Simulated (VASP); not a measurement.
# Si (Fmmm) in VASP: single point with RPBE+D4

Aim: the single point of Si with RPBE+D4.

Program: VASP 6.6.1. These are calculated values, not measurements. Logs are shortened: lines on timing, memory, paths and dates and some standing lists are left out, and cuts for length are marked.

## Step 1: The cell of the first run

It takes space group Fmmm (No. 69, orthorhombic). The conventional cell has a = 4.845 Å, b = 5.320 Å, c = 9.286 Å, α = 90.00°, β = 90.00°, γ = 90.00°. Si (site symmetry m2m) has 8 Si at 2.42 to 2.90 Å within 3.2 Å. Within 3.4 Å of Si (site symmetry mm2) lie 12 Si at 2.48 to 3.39 Å.

## Step 2: Single point, RPBE+D4

INCAR reads:

```
  ALGO = Normal
  EDIFF = 1E-6
  ENCUT = 500
  GGA = RP
  GGA_COMPAT = F
  ISIF = 2
  ISMEAR = -1
  IVDW = 13
  LASPH = T
  LCHARG = F
  LREAL = F
  LWAVE = F
  NBANDS = 16
  NELM = 120
  PREC = Accurate
  SIGMA = 0.2
```

KPOINTS reads:

```
k-points
0
Gamma
  9 9 9
```

POSCAR reads:

```
Si
1.0
    0.0000000000      2.6598980000      4.6432440000
    2.4222680000      0.0000000000      4.6432440000
    2.4222680000      2.6598980000      0.0000000000
Si
4
Direct
    0.7273940000      0.2726060000      0.7273940000
    0.2726060000      0.7273940000      0.2726060000
    0.7797690000      0.7797690000      0.2202310000
    0.2202310000      0.2202310000      0.7797690000
```

Potentials or basis: VASP PAW PBE potentials, release 64 (Si).

Launch:

```
$ cat potpaw_PBE.64/Si/POTCAR > POTCAR
$ mpirun -np 1 vasp_std > vasp.out
```

OUTCAR:

```text
EDIFF = 1E-6
   ENCUT = 500
   GGA = RP
   ISIF = 2
   ISMEAR = -1
   IVDW = 13
   LASPH = T
   LREAL = F
   NELM = 120
   PREC = Accurate

 ion  position               nearest neighbor table
   1  0.727  0.273  0.727-   2 2.42   2 2.43   2 2.43   3 2.51   4 2.51   3 2.87   4 2.87   2 2.90

   2  0.273  0.727  0.273-   1 2.42   1 2.43   1 2.43   3 2.51   4 2.51   4 2.87   3 2.87   1 2.90

   3  0.780  0.780  0.220-   4 2.48   4 2.48   1 2.51   2 2.51   4 2.72   4 2.72   2 2.87   1 2.87

   4  0.220  0.220  0.780-   3 2.48   3 2.48   1 2.51   2 2.51   3 2.72   3 2.72   2 2.87   1 2.87

  LATTYP: Found a face centered orthorhombic cell.
 ALAT       =     4.8445360000
 B/A-ratio  =     1.0981022744
 C/A-ratio  =     1.9168993687

  Lattice vectors:

 A1 = (   0.0000000000,   2.6598980000,   4.6432440000)
 A2 = (   2.4222680000,   0.0000000000,   4.6432440000)
 A3 = (   2.4222680000,   2.6598980000,   0.0000000000)

Analysis of symmetry for initial positions (statically):
=====================================================================
 Subroutine PRICEL returns:
 Original cell was already a primitive cell.

 Routine SETGRP: Setting up the symmetry group for a
 face centered orthorhombic supercell.

 Subroutine GETGRP returns: Found  8 space group operations
 (whereof  8 operations were pure point group operations)
 out of a pool of  8 trial point group operations.

The static configuration has the point symmetry D_2h.

Analysis of symmetry for dynamics (positions and initial velocities):
=====================================================================
 Subroutine PRICEL returns:
 Original cell was already a primitive cell.

 Routine SETGRP: Setting up the symmetry group for a
 face centered orthorhombic supercell.

 Subroutine GETGRP returns: Found  8 space group operations
 (whereof  8 operations were pure point group operations)
 out of a pool of  8 trial point group operations.

The dynamic configuration has the point symmetry D_2h.

 Subroutine INISYM returns: Found  8 space group operations
 (whereof  8 operations are pure point group operations),
 and found     1 'primitive' translations

----------------------------------------------------------------------------------------

                                     Primitive cell

  volume of cell :      59.8327

  direct lattice vectors                    reciprocal lattice vectors
     0.000000000  2.659898000  4.643244000    -0.206418117  0.187977133  0.107683335
     2.422268000  0.000000000  4.643244000     0.206418117 -0.187977133  0.107683335
     2.422268000  2.659898000  0.000000000     0.206418117  0.187977133 -0.107683335

  length of vectors
     5.351146813  5.237088610  3.597560234     0.299231586  0.299231586  0.299231586

  position of ions in fractional coordinates (direct lattice)
     0.727394000  0.272606000  0.727394000
     0.272606000  0.727394000  0.272606000
     0.779769000  0.779769000  0.220231000
     0.220231000  0.220231000  0.779769000

  ion indices of the primitive-cell ions
   primitive index   ion index
                 1           1
                 2           2
                 3           3
                 4           4

----------------------------------------------------------------------------------------

 KPOINTS: k-points

Automatic generation of k-mesh.
 Grid dimensions read from file:
 generate k-points for:    9    9    9

 Generating k-lattice:

  Cartesian coordinates                     Fractional coordinates (reciprocal lattice)
    -0.022935346  0.020886348  0.011964815     0.111111111 -0.000000000 -0.000000000
     0.022935346 -0.020886348  0.011964815     0.000000000  0.111111111  0.000000000
     0.022935346  0.020886348 -0.011964815    -0.000000000  0.000000000  0.111111111

  Length of vectors
     0.033247954  0.033247954  0.033247954

  Shift w.r.t. Gamma in fractional coordinates (k-lattice)
     0.000000000  0.000000000  0.000000000

 Subroutine IBZKPT returns following result:
 ===========================================

 Found    125 irreducible k-points:

 Following reciprocal coordinates:
            Coordinates               Weight
  0.000000  0.000000  0.000000      1.000000
  0.111111  0.000000  0.000000      8.000000
  0.222222  0.000000  0.000000      8.000000
  0.333333  0.000000  0.000000      8.000000
  0.444444  0.000000  0.000000      8.000000
  0.111111  0.111111  0.000000      2.000000
[... 16 lines left out ...]
 -0.333333  0.333333  0.000000      4.000000
  0.444444  0.444444  0.000000      2.000000
 [... further k-points ...]
   k-points           NKPTS =    125   k-points in BZ     NKDIM =    125   number of bands    NBANDS=     16
   number of dos      NEDOS =    301   number of ions     NIONS =      4
   total plane-waves  NPLWV =  44800
   dimension x,y,z NGX =    40 NGY =   40 NGZ =   28
   dimension x,y,z NGXF=    80 NGYF=   80 NGZF=   56
   ions per type =               4
   NGX,Y,Z   is equivalent  to a cutoff of  12.43, 12.70, 12.94 a.u.
   NGXF,Y,Z  is equivalent  to a cutoff of  24.85, 25.40, 25.88 a.u.
 SYSTEM =  unknown system
   PREC   = accura    normal or accurate (medium, high low for compatibility)
   ISTART =      0    job   : 0-new  1-cont  2-samecut
   ICHARG =      2    charge: 1-file 2-atom 10-const
   ISPIN  =      1    spin polarized calculation?
   LNONCOLLINEAR =      F non collinear calculations
   LSORBIT =      F    spin-orbit coupling
   LASPH  =      T    aspherical Exc in radial PAW
   ENCUT  =  500.0 eV  36.75 Ry    6.06 a.u.   9.76  9.55  6.56*2*pi/ulx,y,z
   NELM   =    120;   NELMIN=  2; NELMDL= -5     # of ELM steps
   EDIFF  = 0.1E-05   stopping-criterion for ELM
   LREAL  =      F    real-space projection
   EDIFFG = 0.1E-04   stopping-criterion for IOM
   NSW    =      0    number of steps for IOM
   IBRION =     -1    ionic relax: 0-MD 1-quasi-New 2-CG
   NFREE  =      0    steps in history (QN), initial steepest desc. (CG)
   ISIF   =      2    stress and relaxation
   ISYM   =      2    0-nonsym 1-usesym 2-fastsym
   POTIM  = 0.5000    time-step for ionic-motion
   TEBEG  =    0.0;   TEEND  =   0.0 temperature during run
   PSTRESS=    0.0 pullay stress
   NELECT =      16.0000    total number of electrons
   NUPDOWN=      -1.0000    fix difference up-down
   EMIN   =  10.00;   EMAX   =-10.00  energy-range for DOS
   EFERMI =   0.00;   METHOD = LEGACY
   ISMEAR =    -1;   SIGMA  =   0.20  broadening in eV -4-tet -1-fermi 0-gaus
   EFERMI_NEDOS =   21; number of points for ismear=-14 and -15
   IALGO  =     38    algorithm
   IMIX   =      4    mixing-type and parameters
     AMIX     =   0.40;   BMIX     =  1.00
     AMIX_MAG =   1.60;   BMIX_MAG =  1.00
  volume/ion in A,a.u.               =      14.96       100.94
  Fermi-wavevector in a.u.,A,eV,Ry     =   1.054715  1.993123 15.135454  1.112424
  Thomas-Fermi vector in A             =   2.189886
   LORBIT       =      0    0 simple, 1 ext, 2 COOP (PROOUT), +10 PAW based schemes
   GGA     = RP    functional components
   LHFCALC =     F    Hartree Fock is set to
   AEXX    =    0.0000 exact exchange contribution
   IVDW    =    13    specifies the selected vdW correction
   LEPSILON=     F    determine dielectric tensor
   LRPA    =     F    only Hartree local field effects (RPA)
 non-spin polarized calculation
  energy-cutoff  :      500.00
  volume of cell :       59.83
 maximum number of plane-waves:      1537
   NGX = 19   NGY = 19   NGZ = 13

 number of electron      16.0000000 magnetization

 Free energy of the ion-electron system (eV)
  ---------------------------------------------------
  ext. energy  EPLUGINS =         0.00000000
  ---------------------------------------------------
  free energy    TOTEN  =       -19.38169532 eV

  energy without entropy =      -19.20283167  energy(sigma->0) =      -19.29226350

 E-fermi :   9.4885     XC(G=0): -10.9650

 val. band max:        9.4821586774   @ k =  -0.3333   0.2222  -0.0000
 cond. band min:       9.4921817794   @ k =  -0.3333   0.4444   0.2222
 fundamental gap:      0.0100231021
 Fermi energy:         9.4885494971

 k-point     1 :       0.0000    0.0000    0.0000
  band No.  band energies     occupation
      1      -4.4509      2.00000
      2       1.6877      2.00000
      3       2.6041      2.00000
      4       6.7210      2.00000
      5       7.1650      1.99998
      6       7.1880      1.99998
[... 8 lines left out ...]
     15      17.9792      0.00000
     16      18.1081      0.00000

 k-point     2 :       0.1111    0.0000    0.0000
  band No.  band energies     occupation
      1      -4.2920      2.00000
      2       1.4503      2.00000
      3       3.1258      2.00000
      4       5.2459      2.00000
      5       6.0177      2.00000
      6       6.9904      1.99999
[... 8 lines left out ...]
     15      17.1659      0.00000
     16      18.1741      0.00000

 k-point     3 :       0.2222    0.0000    0.0000
  band No.  band energies     occupation
      1      -3.8165      2.00000
      2       1.2523      2.00000
      3       3.0589      2.00000
      4       4.2263      2.00000
      5       4.6374      2.00000
      6       7.1337      1.99998
[... 8 lines left out ...]
     15      16.6418      0.00000
     16      17.6923      0.00000

 k-point     4 :       0.3333    0.0000    0.0000
  band No.  band energies     occupation
      1      -3.0275      2.00000
      2       1.1444      2.00000
      3       1.3206      2.00000
      4       3.3438      2.00000
      5       5.6682      2.00000
      6       7.4194      1.99994
[... 8 lines left out ...]
     15      16.8566      0.00000
     16      17.3491      0.00000
[... 324 lines left out ...]
 k-point    22 :      -0.4444    0.3333   -0.0000
  band No.  band energies     occupation
      1      -2.6244      2.00000
      2      -1.7995      2.00000
      3       2.1741      2.00000
      4       6.2735      2.00000
      5       7.3386      1.99996
      6       7.6443      1.99980
[... 8 lines left out ...]
     15      14.3950      0.00000
     16      15.5513      0.00000

 k-point    23 :      -0.3333    0.3333    0.0000
  band No.  band energies     occupation
      1      -1.7418      2.00000
      2      -1.3621      2.00000
      3       0.4497      2.00000
      4       6.0970      2.00000
      5       7.1646      1.99998
      6       7.1749      1.99998
[... 8 lines left out ...]
     15      14.6820      0.00000
     16      14.8007      0.00000

 k-point    24 :       0.4444    0.4444    0.0000
  band No.  band energies     occupation
      1      -3.1725      2.00000
      2      -2.3450      2.00000
      3       5.6405      2.00000
      4       5.8289      2.00000
      5       6.7774      2.00000
      6       6.9927      1.99999
[... 8 lines left out ...]
     15      15.6915      0.00000
     16      15.6941      0.00000

 [... further k-points ...]

------------------------ aborting loop because EDIFF is reached ----------------------------------------

  DFT-D4 for vdW energy calculation

  Edisp (eV):   -3.58633

  FORCE on cell =-STRESS in cart. coord.  units (eV):
  Direction    XX          YY          ZZ          XY          YZ          ZX
  --------------------------------------------------------------------------------------
  -------------------------------------------------------------------------------------
  Total      -1.57184    -1.53427    -1.98881     0.00000     0.00000     0.00000
  in kB     -42.09014   -41.08418   -53.25550     0.00000     0.00000     0.00000
  external pressure =      -45.48 kB  Pullay stress =        0.00 kB

 VOLUME and BASIS-vectors are now :
 -----------------------------------------------------------------------------
  energy-cutoff  :      500.00
  volume of cell :       59.83
      direct lattice vectors                 reciprocal lattice vectors
     0.000000000  2.659898000  4.643244000    -0.206418117  0.187977133  0.107683335
     2.422268000  0.000000000  4.643244000     0.206418117 -0.187977133  0.107683335
     2.422268000  2.659898000  0.000000000     0.206418117  0.187977133 -0.107683335

 POSITION                                       TOTAL-FORCE (eV/Angst)
 -----------------------------------------------------------------------------------
      2.42227      3.86959      4.64324         0.000000      0.001774      0.000000
      2.42227      1.45021      4.64324         0.000000     -0.001774      0.000000
      2.42227      2.65990      7.24132         0.000000      0.000000     -0.151706
      2.42227      2.65990      2.04517         0.000000      0.000000      0.151706
 -----------------------------------------------------------------------------------
    total drift:                               -0.000000     -0.000000      0.000000

  FREE ENERGIE OF THE ION-ELECTRON SYSTEM (eV)
  ---------------------------------------------------
  free  energy   TOTEN  =       -22.9680283944 eV

  energy  without entropy=      -22.7891647453  energy(sigma->0) =      -22.87859657
```

It took 60 s on 1 thread of Intel Xeon Platinum 8559C (Emerald Rapids), shared host; peak memory 0.23 GiB.

Results:

- Free energy: -22.9680 eV
- Pressure: -4.5 GPa
- Largest force: 0.152 eV/Å
- Band gap on the k mesh: zero (bands 8 and 9 overlap by 3.42 eV)
- Dispersion energy per atom: -0.897 eV

Forces on the atoms (eV/Å):
```
Si   0.000  0.002  0.000
Si   0.000 -0.002  0.000
Si   0.000  0.000 -0.152
Si   0.000  0.000  0.152
```

Caveat: the cell stands under tension; the PAW data sets were made with another functional, which shifts forces and pressure a little.
